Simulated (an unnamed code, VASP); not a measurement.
# YSi2Ru2: VASP beside the unnamed code, part 2 of 2

Wanted: the spread between two codes on one cell, functional and k mesh.  The cell comes out of the VASP series on this material, whose earlier steps may have relaxed, scaled or displaced it; both programs get it as it stands.

VASP 6.6.1 and the unnamed code.

So far: The starting structure; VASP: relaxation of cell and atoms, PBEsol with D3(BJ).

### 3. The unnamed code: relaxation of cell and atoms, PBEsol with D3(BJ)

Level of this step: the unnamed code beside VASP: Kohn-Sham DFT, plane waves, PBEsol with D3(BJ) (unnamed code).

The unnamed code runs on its default PAW (the set named soft_2) files.

The same cell, functional, mesh and smearing now go to the unnamed code, which takes its cutoff from its data sets.

Contents of input.yaml:

```yaml
crystal:
  lattice:
    - [-2.0508401506, 2.0508401506, 4.6965465431]
    - [2.0508401506, -2.0508401506, 4.6965465431]
    - [2.0508401506, 2.0508401506, -4.6965465431]
  atoms:
    - { symbol: Ru, position: [0.25, 0.75, 0.5] }
    - { symbol: Ru, position: [0.75, 0.25, 0.5] }
    - { symbol: "Y", position: [0.0, 0.0, 0.0] }
    - { symbol: Si, position: [0.6298833005, 0.6298833005, 0.0] }
    - { symbol: Si, position: [0.3701166995, 0.3701166995, 0.0] }
hamiltonian:
  xc: pbesol
  pseudopotentials: { kind: paw }
  dispersion: d3bj
kpoints:
  mp_grid: { grid: [10, 10, 10] }
scf:
  occupations: { method: methfessel_paxton, width: 0.15 }
relax:
  f_tol: 0.01
  max_steps: 60
  cell: { stress_tol: 0.05 }
output:
  forces: true
  stress: true
```

Started as:

```sh
$ dft run input.yaml --threads 4 --pin off --max-ram 9216MiB --backend cpu --events-out ev --progress --plain --runs-dir out
```

Numbers of over 12 decimals in the logs are rounded to 6 here.

The program printed:

```text
Engine: dft, aarch64-unknown-linux-gnu
Pseudopotentials: kind: paw
Pseudopotential: Ru, paw, valence charge 16, recommended cutoff 420 eV (normal), Ru.paw
Pseudopotential: Y, paw, valence charge 11, recommended cutoff 420 eV (normal), Y.paw
Pseudopotential: Si, paw, valence charge 4, recommended cutoff 420 eV (normal), Si.paw
Functional definition: PBEsol
  exchange = pbesol_x
  correlation = pbesol_c
Crystal: 5 atoms, lattice volume = 79.014 Å³
Basis set: ecut = 420 eV, 1555 PW (Γ), exchange–correlation on 80×80×80 points (8 copies of the dense FFT grid, shifted against one another)
Bands: 31, of which v1, the nominal top of the filled ones, is band 26 counted from 1 (25 counted from 0)
Symmetry: 16 space group operations
Space group: I4/mmm (ITA 139), of the structure as read, at distance tolerance 4.3e-5 Å
k-points: 102 of 1000
Non-local potential: Ru, projectors of the file, l = 0: 3, l = 1: 2, l = 2: 2, l = 3: 1
Non-local potential: Y, projectors of the file, l = 0: 3, l = 1: 2, l = 2: 2, l = 3: 1
Non-local potential: Si, projectors of the file, l = 0: 2, l = 1: 2, l = 2: 2
PAW form: soft (Blöchl's): semilocal exchange-correlation on the pseudo side does not see the compensation charge
PAW frozen core: Ru, regenerated for the run's functional, and the local potential with it (the file was generated under x = pbe(κ = 0.804, μ = 0.219515), c = pbe(β = 0.066725))
PAW frozen core: Y, regenerated for the run's functional, and the local potential with it (the file was generated under x = pbe(κ = 0.804, μ = 0.219515), c = pbe(β = 0.066725))
PAW frozen core: Si, regenerated for the run's functional, and the local potential with it (the file was generated under x = pbe(κ = 0.804, μ = 0.219515), c = pbe(β = 0.066725))
PAW one-centre angular grid: Ru, 590 points (default); XC on 64 Gauss nodes
PAW one-centre angular grid: Y, 590 points (default); XC on 64 Gauss nodes
PAW one-centre angular grid: Si, 110 points (default); XC on 64 Gauss nodes
Initial density: superposition of atomic densities (neutral atoms: chi_scale 0, normalization atom), corrected by the library's trained network
Initial wavefunctions: pseudopotential atomic-orbital guess
Functional: x = pbesol(κ = 0.804, μ = 0.123457), c = pbesol(β = 0.046)
SCF iter   1: F=—  HF=-16678.130480 eV  |F-HF|=—  |Δ(HF+E_count)|=         —  Δρ=6.60e-3  dr2=3.50e-2  ethr=1.77e-3  ⟨swp⟩=5.3  Hψ=12388  notcnv=0
preconditioner: auto → Kerker (q_TF=auto, 2.536 Å⁻¹)  [metal: Δε(μ)=0.013 eV  Ē_g=9.350 eV  σ=0.150 eV  W_gap=0.08  n_scr=22 (ndim 8)  ℏωp=24.0 eV  f_vac=0.000  D(μ)=2.64/eV (n_scr^D=14)]
SCF iter   2: F=—  HF=-16678.124358 eV  |F-HF|=—  |Δ(HF+E_count)|=   6.12e-3  S|Δr|=    0.00e0  Δρ=2.81e-3  dr2=6.80e-3  ethr=6.85e-5  ⟨swp⟩=1.1  Hψ=4062  notcnv=0
SCF iter   3: F=—  HF=-16678.122745 eV  |F-HF|=—  |Δ(HF+E_count)|=   1.61e-3  S|Δr|=    0.00e0  Δρ=5.80e-4  dr2=4.11e-4  ethr=1.33e-5  ⟨swp⟩=2.0  Hψ=4307  notcnv=0
SCF iter   4: F=—  HF=-16678.122646 eV  |F-HF|=—  |Δ(HF+E_count)|=   9.90e-5  S|Δr|=    0.00e0  Δρ=1.27e-4  dr2=1.23e-5  ethr=8.05e-7  ⟨swp⟩=2.0  Hψ=4552  notcnv=0
SCF iter   5: F=—  HF=-16678.122649 eV  |F-HF|=—  |Δ(HF+E_count)|=   2.63e-6  S|Δr|=    0.00e0  Δρ=3.50e-5  dr2=1.17e-6  ethr=2.42e-8  ⟨swp⟩=2.3  Hψ=5642  notcnv=0
SCF iter   6: F=-16678.122649 eV  HF=-16678.122649 eV  |F-HF|=4.72e-8  |Δ(HF+E_count)|=   2.61e-7  S|Δr|=    0.00e0  Δρ=8.88e-6  dr2=8.25e-8  ethr=1.96e-10  ⟨swp⟩=3.0  Hψ=12894  notcnv=0
SCF 1 converged in 6 iterations: F = -16678.122649 eV  dr2 = 8.25e-8
  greatest PAW one-centre occupation: 0.999 electrons in one spin orbital (limit 2), on the Ru atom at site 1 (counted from 0), in its partial waves of l = 0
relax step   1: F+E_penalty+E_count = -16678.12264859 eV  Δ(F+E_penalty+E_count) = +0.000e0 eV  max|allowed force component| = 3.501e-2 eV/Å  Δτ_max = 0.0000 Å  P = -0.104 GPa  Ω = 79.014 Å³  (6 SCF iters, dr2 threshold 1.00e-7 eV, accepted)
[...]
relax step   2: F+E_penalty+E_count = -16678.12271302 eV  Δ(F+E_penalty+E_count) = -6.443e-5 eV  max|allowed force component| = 1.234e-2 eV/Å  Δτ_max = 0.0010 Å  P = +0.007 GPa  Ω = 78.983 Å³  energy of the carried Pulay correction = +6.588e-6 eV  (3 SCF iters, dr2 threshold 7.66e-8 eV, accepted)
[...]
relax step   3: F+E_penalty+E_count = -16678.12271333 eV  Δ(F+E_penalty+E_count) = -3.148e-7 eV  max|allowed force component| = 3.099e-3 eV/Å  Δτ_max = 0.0010 Å  P = -0.031 GPa  Ω = 79.013 Å³  energy of the carried Pulay correction = +9.862e-8 eV  (5 SCF iters, dr2 threshold 9.52e-9 eV, accepted)
[...]
relax step   4: F+E_penalty+E_count = -16678.12271491 eV  Δ(F+E_penalty+E_count) = -1.576e-6 eV  max|allowed force component| = 3.079e-3 eV/Å  Δτ_max = 0.0000 Å  P = -0.031 GPa  Ω = 79.013 Å³  stress off target by 3.90e-2 GPa  SCF on the basis re-selected at this cell (its energy is not comparable with the rows above)  (4 SCF iters)
basis re-selected at this cell: Δ(F+E_penalty+E_count) = -1.576e-6 eV, ΔP = -0.000 GPa vs the last step (what re-selecting the basis moved, of the pressure what is left beyond the Pulay correction that the steps carried, after the strain that the cell walked since its last selection, with what the two solves' SCF thresholds leave and, on support functions, any second-order correction that the steps lacked; it is no m [...]
SCF converged after 4 iterations
Stability not checked: this state was not tested for a lower state beside it, because cold or Methfessel-Paxton smearing, or corrected tetrahedra, fill the levels in a way that the test cannot read (fill_not_monotonic; see scf.lower_state_search)
Free energy (F): -16678.122715 eV
Harris-Foulkes:  -16678.122715 eV  (|F-HF|=1.09e-11)
Internal energy: -16678.123119 eV  (E = F + TS)
E sigma→0 (E₀):  -16678.122816 eV
Entropy (-TS):   0.000404 eV (0.081 meV/atom)
Fermi energy:    15.343358 eV
--- Per-component energies (eV) ---
  E_band       = -318.650269
  E_kinetic    = 1432.048531
  E_local      = -4494.096403  (includes V_loc(G=0)·N_el)
  E_nonlocal   = 794.992091
  E_hartree    = 1617.329493
  E_xc         = -667.810208
  E_vxc        = -779.388809  (∫ρ·V_xc dr)
  E_paw        = -10571.967887  (= ΣΔE_a)
  E_vpaw       = -506.864320  (= ΣTr[D̂ρ^β])
  E_aug_tail   = -0.000375  (compensation charges beyond the density's cutoff)
  E_ewald      = -4786.906802
  E_disp       = -2.430044  (pairwise vdW)
  E_core_change = 0.718486  (= ΣΔE_core)
  E_smearing   = 0.000404  (= −TS)
  E_closure    = 0.000000  (closes the sum)
  Σ components = -16678.122715   (vs F -16678.122715, Δ=0.00e0)
--- Forces (eV/Å), atoms counted from 1 ---
  atom   1  Ru     0.00000000     0.00000000     0.00000000
  atom   2  Ru    -0.00000000     0.00000000     0.00000000
  atom   3  Y      0.00000000     0.00000000     0.00000000
  atom   4  Si     0.00000000     0.00000000    -0.00307927
  atom   5  Si     0.00000000    -0.00000000     0.00307927
  max |Σ_I F_I| component: 5.20e-18 eV/Å
--- Stress (GPa, compression-positive) ---
       -0.027064       0.000000       0.000000
        0.000000      -0.027064       0.000000
       -0.000000      -0.000000      -0.039050
  P = ⅓ Tr σ = -0.0311 GPa (-0.311 kbar)
--- Relaxed structure (3 steps of the walk, 3 accepted, 1 SCFs on fresh bases) ---
  F+E_penalty+E_count = -16678.12271491 eV   max|allowed force component| = 3.079e-3 eV/Å   (the final SCF, on the basis selected at the relaxed cell)
  cell:  # Å, volume = 79.0132 Å³
    - [-2.050791, 2.050791, 4.696745]
    - [2.050791, -2.050791, 4.696745]
    - [2.050791, 2.050791, -4.696745]
  atoms:
    - { symbol: Ru, position: [0.25, 0.75, 0.5] }
    - { symbol: Ru, position: [0.75, 0.25, 0.5] }
    - { symbol: Y, position: [0, 0, 0] }
    - { symbol: Si, position: [0.630095, 0.630095, 0] }
    - { symbol: Si, position: [0.369905, 0.369905, 0] }
```

Run time: 14 s. Hardware: 4 threads of Arm Neoverse V2, shared host; peak memory 0.55 GiB.

### 4. Comparison

Known differences besides the PAW data sets themselves: both relaxations stop at a tolerance, which leaves soft axes loose, and VASP keeps its plane-wave basis; the data sets hold 51 valence electrons in the unnamed code (default PAW (the set named soft_2) files) and 47 in VASP; the cutoff is 420 eV in the unnamed code and 450 eV in VASP; the unnamed code makes its cores anew for this functional, VASP keeps those of its PBE data sets; VASP leaves aspherical gradient terms in its spheres out (LASPH is not set), the unnamed code keeps them; the unnamed code adds a Pulay correction to the stress that steers its cell, VASP none. Total energies have different zeros and are not compared.

Both answers:

```
                                         quantity  unnamed  VASP  difference
                                      volume (Å³)   79.01  78.98     +0.04 %
edge a after relaxation, in the typed setting (Å)   5.520  5.519     +0.02 %
```

The walks stopped with -0.03 GPa left in the unnamed code and 0.03 GPa in VASP; each walk ends within a tolerance, so the volume difference is uncertain by about these residues over the bulk modulus, most in soft cells.

### 5. Outcome

```
difference in volume (relaxation of cell and atoms, PBEsol with D3(BJ)) : 0.036 %
```

In words: The difference in volume is 0.036 % (relaxation of cell and atoms, PBEsol with D3(BJ)), within the 1.2 % picked in this series as the mark of a large difference, as far as the stopping tolerances let one tell. How closely two codes agree says nothing of how well the functional describes the real material.

[Lines on the potential files, build, host, timing and source positions are cut from VASP's logs without a mark.]

[Logs are printed without paths, hosts, clocks, repeated set-up lines and the standing remarks that a program may print on its own settings, such as how far it seeks lower states.]

[Hosts, paths, dates, database ids (printed as entryN), source tags and the programs' standing remarks are cut or masked in the printed files.]
